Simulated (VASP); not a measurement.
# Bi2S2O: the band gap, functional by functional, part 3 of 3

How does the band gap of Bi2S2O depend on the functional? The starting structure is a cell with measured lattice constants from the literature and the atomic positions of a computed structure of the Materials Project. The atoms were first relaxed with LDA in that cell, in a run that isn't shown, and the relaxed structure is the one below. Meshes and data sets differ where the inputs say so.

VASP 6.6.1.

Results so far: LDA 0.911 eV; PBE 0.993 eV; r2SCAN 1.190 eV; LDA + spin-orbit coupling 0.560 eV.

### Step 7. Bands with r2SCAN + spin-orbit coupling

Level of this step: r2SCAN, spin-orbit coupling; plane waves and PAW (Bi_d, S, O) (VASP).

File INCAR:

```
SYSTEM = Bi2S2O
PREC = Accurate
ENCUT = 460
EDIFF = 1E-06
NELM = 100
ISMEAR = 0
SIGMA = 0.03
LREAL = .FALSE.
ALGO = Normal
METAGGA = R2SCAN
LASPH = .TRUE.
LNONCOLLINEAR = .TRUE.
MAGMOM = 0 0 0 0 0 0 0 0 0 0 0 0 0 0 0 0 0 0 0 0 0 0 0 0 0 0 0 0 0 0
NBANDS = 118
GGA_COMPAT = .FALSE.
LSORBIT = .TRUE.
LORBIT = 11
LWAVE = .FALSE.
LCHARG = .FALSE.
KPAR = 8
NCORE = 2
```

File POSCAR:

```
Bi2S2O
1.0
    3.9609000000      0.0000000000      0.0000000000
    0.0000000000      3.9609000000      0.0000000000
    0.0000000000      0.0000000000     13.8024000000
Bi S O
4 4 2
Direct
    0.0000000000      0.5000000000      0.4101039799
    0.5000000000      0.0000000000      0.5898960201
    0.5000000000      0.0000000000      0.1322011462
    0.0000000000      0.5000000000      0.8677988538
    0.5000000000      0.0000000000      0.3141311140
    0.0000000000      0.5000000000      0.6858688860
    0.0000000000      0.5000000000      0.1058288057
    0.5000000000      0.0000000000      0.8941711943
    0.5000000000      0.5000000000      0.5000000000
    0.0000000000      0.0000000000      0.5000000000
```

File KPOINTS:

```
Automatic mesh
0
Gamma
6 6 2
0 0 0
```

File KPOINTS_OPT:

```
Line mode
8
Line-mode
Reciprocal
  0.00000000   0.00000000   0.00000000 GAMMA
  0.00000000   0.50000000   0.00000000 X

  0.00000000   0.50000000   0.00000000 X
  0.50000000   0.50000000   0.00000000 M

  0.50000000   0.50000000   0.00000000 M
  0.00000000   0.00000000   0.00000000 GAMMA

  0.00000000   0.00000000   0.00000000 GAMMA
  0.00000000   0.00000000   0.50000000 Z

  0.00000000   0.00000000   0.50000000 Z
  0.00000000   0.50000000   0.50000000 R

  0.00000000   0.50000000   0.50000000 R
  0.50000000   0.50000000   0.50000000 A

  0.50000000   0.50000000   0.50000000 A
  0.00000000   0.00000000   0.50000000 Z

  0.00000000   0.50000000   0.00000000 X
  0.00000000   0.50000000   0.50000000 R

  0.50000000   0.50000000   0.00000000 M
  0.50000000   0.50000000   0.50000000 A
```

The projector-augmented-wave data sets are Bi_d, S and O (PBE family, release 64).

Started as:

```bash
mpirun -np 16 vasp_ncl
```

The log of the run:

```text
[... set-up lines as in an earlier step ...]
 entering main loop
       N       E                     dE             d eps       ncg     rms          rms(c)
DAV:   1     0.969329435350E+03    0.96933E+03   -0.42572E+04  4816   0.173E+03
DAV:   2    -0.853528673912E+02   -0.10547E+04   -0.10185E+04  4888   0.496E+02
DAV:   3    -0.295640699019E+03   -0.21029E+03   -0.19822E+03  5462   0.233E+02
DAV:   4    -0.315125352166E+03   -0.19485E+02   -0.18885E+02  5728   0.667E+01
[...]
DAV:  14    -0.287484707072E+03   -0.17027E-04   -0.12500E-04  6232   0.506E-02    0.245E-02
DAV:  15    -0.287484713231E+03   -0.61587E-05   -0.17057E-05  6120   0.335E-02    0.931E-03
DAV:  16    -0.287484713433E+03   -0.20220E-06   -0.29320E-06  5320   0.126E-02
   1 F= -.28748471E+03 E0= -.28748471E+03  d E =-.128839E-11  mag=     0.0000     0.0000    -0.0000
 Start KPOINTS_OPT (optional k-point list driver)
k-point batch [1-20\72]
       N       E                     dE             ncg
DAV:   1     0.111592250047E+05   -0.29091E+05     4808
DAV:   2    -0.101872931639E+05   -0.21347E+05     4832
DAV:   3    -0.143636520203E+05   -0.41764E+04     5490
DAV:   4    -0.147356691241E+05   -0.37202E+03     5664
[...]
DAV:   8    -0.147557601797E+05   -0.60043E-03     6968
DAV:   9    -0.147557602049E+05   -0.25201E-04     6120
DAV:  10    -0.147557602058E+05   -0.93510E-06     3696
[...]
k-point batch [61-72\72]
       N       E                     dE             ncg
DAV:   1     0.177442040641E+05   -0.27670E+05     2920
DAV:   2     0.482273771499E+04   -0.12921E+05     2968
DAV:   3     0.239416893767E+04   -0.24286E+04     3290
DAV:   4     0.218832715554E+04   -0.20584E+03     3296
[...]
DAV:   8     0.217661056596E+04   -0.30510E-03     4208
DAV:   9     0.217661055253E+04   -0.13424E-04     3720
DAV:  10     0.217661055202E+04   -0.51554E-06     2192
```

The job ended after 19 min (16 MPI ranks of AMD EPYC 7R43, shared host; peak memory 12 GiB).

Parts of OUTCAR (step 7):

```text
  Total        1.2758810      1.2758810      2.3116721      0.0000000      0.0000000      0.0000000
  in kB        9.4401393      9.4401393     17.1038722      0.0000000      0.0000000      0.0000000
  external PRESSURE =      11.9947169 kB  Pullay stress =       0.0000000 kB

 POSITION                                       TOTAL-FORCE (eV/Angst)
 -----------------------------------------------------------------------------------
      0.00000      1.98045      5.66042         0.000000     -0.000000     -0.213208
      1.98045      0.00000      8.14198        -0.000000     -0.000000      0.213208
      1.98045      0.00000      1.82469        -0.000000     -0.000000      0.063752
      0.00000      1.98045     11.97771        -0.000000      0.000000     -0.063752
      1.98045      0.00000      4.33576        -0.000000     -0.000000     -0.127283
      0.00000      1.98045      9.46664        -0.000000     -0.000000      0.127283
      0.00000      1.98045      1.46069         0.000000     -0.000000      0.092023
      1.98045      0.00000     12.34171        -0.000000     -0.000000     -0.092023
      1.98045      1.98045      6.90120        -0.000000      0.000000      0.000000
      0.00000      0.00000      6.90120        -0.000000     -0.000000      0.000000
 -----------------------------------------------------------------------------------
    total drift:                                0.000000      0.000000      0.000000

  FREE ENERGIE OF THE ION-ELECTRON SYSTEM (eV)
  ---------------------------------------------------
  free  energy   TOTEN  =      -287.4847134331 eV

  energy  without entropy=     -287.4847134331  energy(sigma->0) =     -287.48471343

 magnetization (x)
# of ion       s       p       d       tot
------------------------------------------
    1        0.000  -0.000   0.000   0.000
    2        0.000  -0.000   0.000   0.000
    3       -0.000   0.000  -0.000  -0.000
    4        0.000  -0.000   0.000   0.000
    5        0.000   0.000   0.000   0.000
    6        0.000   0.000   0.000   0.000
    7        0.000   0.000   0.000   0.000
    8        0.000   0.000   0.000   0.000
    9        0.000   0.000   0.000   0.000
   10        0.000   0.000   0.000   0.000
--------------------------------------------------
tot          0.000   0.000  -0.000   0.000

 magnetization (y)
# of ion       s       p       d       tot
------------------------------------------
    1        0.000   0.000   0.000   0.000
    2        0.000   0.000   0.000   0.000
    3        0.000   0.000   0.000   0.000
    4        0.000   0.000   0.000   0.000
    5        0.000   0.000   0.000   0.000
    6        0.000   0.000   0.000   0.000
    7        0.000   0.000   0.000   0.000
    8        0.000   0.000   0.000   0.000
    9        0.000   0.000   0.000   0.000
   10        0.000   0.000   0.000   0.000
--------------------------------------------------
tot          0.000   0.000   0.000   0.000

 magnetization (z)
# of ion       s       p       d       tot
------------------------------------------
    1        0.000   0.000   0.000   0.000
    2        0.000   0.000  -0.000   0.000
    3       -0.000   0.000   0.000  -0.000
    4        0.000   0.000   0.000   0.000
    5        0.000  -0.000   0.000  -0.000
    6        0.000  -0.000   0.000  -0.000
    7        0.000  -0.000   0.000  -0.000
    8        0.000   0.000   0.000   0.000
    9        0.000   0.000   0.000   0.000
   10        0.000  -0.000   0.000   0.000
--------------------------------------------------
tot         -0.000  -0.000   0.000  -0.000

[... 2 parts as in an earlier step ...]

[... 1 further part left out ...]
[key lines of the parts left out:]
E-fermi :   5.8294
```

r2SCAN + spin-orbit coupling gives a direct gap of 0.752 eV. The least gap is -0.438 eV from that of r2SCAN.

### Step 8. Bands with TB-mBJ + spin-orbit coupling

Changes to INCAR since step 7:

```diff
@@ -4,3 +4,3 @@
 EDIFF = 1E-06
-NELM = 100
+NELM = 150
 ISMEAR = 0
@@ -9,3 +9,3 @@
 ALGO = Normal
-METAGGA = R2SCAN
+METAGGA = MBJ
 LASPH = .TRUE.
```

POSCAR is that of step 7.

KPOINTS is that of step 7.

KPOINTS_OPT is that of step 7.

Started as:

```bash
mpirun -np 16 vasp_ncl
```

The log of the run:

```text
[... set-up lines as in an earlier step ...]
 entering main loop
       N       E                     dE             d eps       ncg     rms          rms(c)
DAV:   1     0.613943167929E+04    0.61394E+04   -0.41520E+04  4792   0.169E+03
DAV:   2     0.512039405385E+04   -0.10190E+04   -0.98354E+03  4888   0.482E+02
DAV:   3     0.491808161185E+04   -0.20231E+03   -0.19087E+03  5442   0.225E+02
DAV:   4     0.489914704534E+04   -0.18935E+02   -0.18278E+02  5696   0.648E+01
[...]
DAV:  80     0.490839409847E+04   -0.12109E-05   -0.21975E-12  2468   0.171E-05    0.203E-05
DAV:  81     0.490839410117E+04    0.26969E-05    0.54651E-12  2468   0.145E-05    0.164E-05
DAV:  82     0.490839410095E+04   -0.21808E-06   -0.29301E-12  2450   0.121E-05
   1 F= 0.49083941E+04 E0= 0.49083941E+04  d E =-.325249E-26  mag=    -0.0000    -0.0000     0.0000
 Start KPOINTS_OPT (optional k-point list driver)
k-point batch [1-20\72]
       N       E                     dE             ncg
DAV:   1     0.116154254787E+05   -0.28635E+05     4848
DAV:   2    -0.934381094643E+04   -0.20959E+05     4888
DAV:   3    -0.133881880810E+05   -0.40444E+04     5442
DAV:   4    -0.137368392744E+05   -0.34865E+03     5608
[...]
DAV:   9    -0.137601202402E+05   -0.12308E-03     7248
DAV:  10    -0.137601202494E+05   -0.91565E-05     4672
DAV:  11    -0.137601202501E+05   -0.71915E-06     3528
[...]
k-point batch [61-72\72]
       N       E                     dE             ncg
DAV:   1     0.179853690330E+05   -0.27428E+05     2928
DAV:   2     0.535162261814E+04   -0.12634E+05     2968
DAV:   3     0.298824832468E+04   -0.23634E+04     3298
DAV:   4     0.279504255573E+04   -0.19321E+03     3320
[...]
DAV:   9     0.278189344103E+04   -0.67120E-04     4408
DAV:  10     0.278189343611E+04   -0.49178E-05     2744
DAV:  11     0.278189343569E+04   -0.41828E-06     2056
```

Elapsed: 19 min, on 16 MPI ranks; peak memory 13 GiB.

Parts of OUTCAR (step 8):

```text
  Total     -288.4257963   -288.4257963   -286.1779646      0.0000000      0.0000000      0.0000000
  in kB    -2134.0388301  -2134.0388301  -2117.4073079      0.0000000      0.0000000      0.0000000
  external PRESSURE =   -2128.4949894 kB  Pullay stress =       0.0000000 kB

 POSITION                                       TOTAL-FORCE (eV/Angst)
 -----------------------------------------------------------------------------------
      0.00000      1.98045      5.66042        -0.000000      0.000000     -0.619490
      1.98045      0.00000      8.14198         0.000000      0.000000      0.619490
      1.98045      0.00000      1.82469         0.000000      0.000000      0.392460
      0.00000      1.98045     11.97771        -0.000000     -0.000000     -0.392460
      1.98045      0.00000      4.33576        -0.000000     -0.000000     -0.502567
      0.00000      1.98045      9.46664        -0.000000      0.000000      0.502567
      0.00000      1.98045      1.46069         0.000000     -0.000000     -0.153608
      1.98045      0.00000     12.34171        -0.000000      0.000000      0.153608
      1.98045      1.98045      6.90120        -0.000000     -0.000000      0.000000
      0.00000      0.00000      6.90120        -0.000000      0.000000      0.000000
 -----------------------------------------------------------------------------------
    total drift:                                0.000000      0.000000      0.000000

  FREE ENERGIE OF THE ION-ELECTRON SYSTEM (eV)
  ---------------------------------------------------
  free  energy   TOTEN  =      4908.3941009524 eV

  energy  without entropy=     4908.3941009524  energy(sigma->0) =     4908.39410095

 magnetization (x)
# of ion       s       p       d       tot
------------------------------------------
    1        0.000   0.000   0.000   0.000
    2        0.000   0.000   0.000   0.000
    3        0.000   0.000   0.000   0.000
    4        0.000  -0.000   0.000   0.000
    5        0.000   0.000   0.000   0.000
    6        0.000   0.000   0.000   0.000
    7        0.000   0.000   0.000   0.000
    8        0.000   0.000   0.000   0.000
    9        0.000   0.000   0.000   0.000
   10        0.000   0.000   0.000   0.000
--------------------------------------------------
tot          0.000   0.000   0.000   0.000

 magnetization (y)
# of ion       s       p       d       tot
------------------------------------------
    1        0.000   0.000   0.000   0.000
    2        0.000   0.000   0.000   0.000
    3        0.000   0.000  -0.000  -0.000
    4        0.000   0.000  -0.000  -0.000
    5        0.000   0.000   0.000   0.000
    6        0.000   0.000   0.000   0.000
    7        0.000   0.000   0.000   0.000
    8        0.000   0.000   0.000   0.000
    9       -0.000   0.000   0.000   0.000
   10        0.000   0.000   0.000   0.000
--------------------------------------------------
tot          0.000   0.000  -0.000   0.000

 magnetization (z)
# of ion       s       p       d       tot
------------------------------------------
    1        0.000  -0.000  -0.000  -0.000
    2        0.000  -0.000  -0.000  -0.000
    3        0.000  -0.000   0.000  -0.000
    4        0.000  -0.000   0.000  -0.000
    5        0.000   0.000   0.000   0.000
    6        0.000   0.000   0.000   0.000
    7        0.000   0.000   0.000   0.000
    8        0.000   0.000   0.000   0.000
    9        0.000   0.000   0.000   0.000
   10       -0.000   0.000   0.000   0.000
--------------------------------------------------
tot          0.000   0.000  -0.000   0.000

[... 2 parts as in an earlier step ...]

[... 1 further part left out ...]
[key lines of the parts left out:]
E-fermi :   6.1642
```

TB-mBJ + spin-orbit coupling gives a direct gap of 0.889 eV.

### Step 9. The runs compared

| level | ended | gap (eV) | least direct gap (eV) | mesh | core minutes |
| --- | --- | --- | --- | --- | --- |
| LDA | converged | 0.911 | 0.911 | 6×6×2 | 24.0 |
| PBE | converged | 0.993 | 0.993 | 6×6×2 | 23.5 |
| r2SCAN | converged | 1.19 | 1.19 | 6×6×2 | 71.8 |
| TB-mBJ | stopped by VASP | - | - | 6×6×2 | 83.0 |
| LDA + spin-orbit coupling | converged | 0.56 | 0.571 | 6×6×2 | 81.9 |
| r2SCAN + spin-orbit coupling | converged | 0.752 | 0.752 | 6×6×2 | 305.0 |
| TB-mBJ + spin-orbit coupling | converged | 0.889 | 0.889 | 6×6×2 | 296.0 |

Core minutes are wall time times ranks of the run shown, on a shared host.

### Step 10. What came out

```
gap, LDA                          : 0.911 eV
gap, PBE                          : 0.993 eV
gap, r2SCAN                       : 1.190 eV
gap, LDA + spin-orbit coupling    : 0.560 eV
gap, r2SCAN + spin-orbit coupling : 0.752 eV
gap, TB-mBJ + spin-orbit coupling : 0.889 eV
```

What this shows: Without spin-orbit coupling the gap of Bi2S2O runs from 0.911 eV (LDA) to 1.190 eV (r2SCAN). Spin-orbit coupling changes the LDA gap by -0.351 eV. Spin-orbit coupling changes the r2SCAN gap by -0.438 eV. These are gaps between Kohn-Sham or generalised Kohn-Sham levels of a static lattice, without excitons or temperature. No result to use came from TB-mBJ. Further runs on this material are not shown.

[Lines on the potential files, build, host, timing and source positions are cut from VASP's logs without a mark.]

[Logs are printed without paths, hosts, clocks, repeated set-up lines and the standing remarks that a program may print on its own settings, such as how far it seeks lower states.]

[Hosts, paths, dates, database ids (printed as entryN), source tags and the programs' standing remarks are cut or masked in the printed files.]
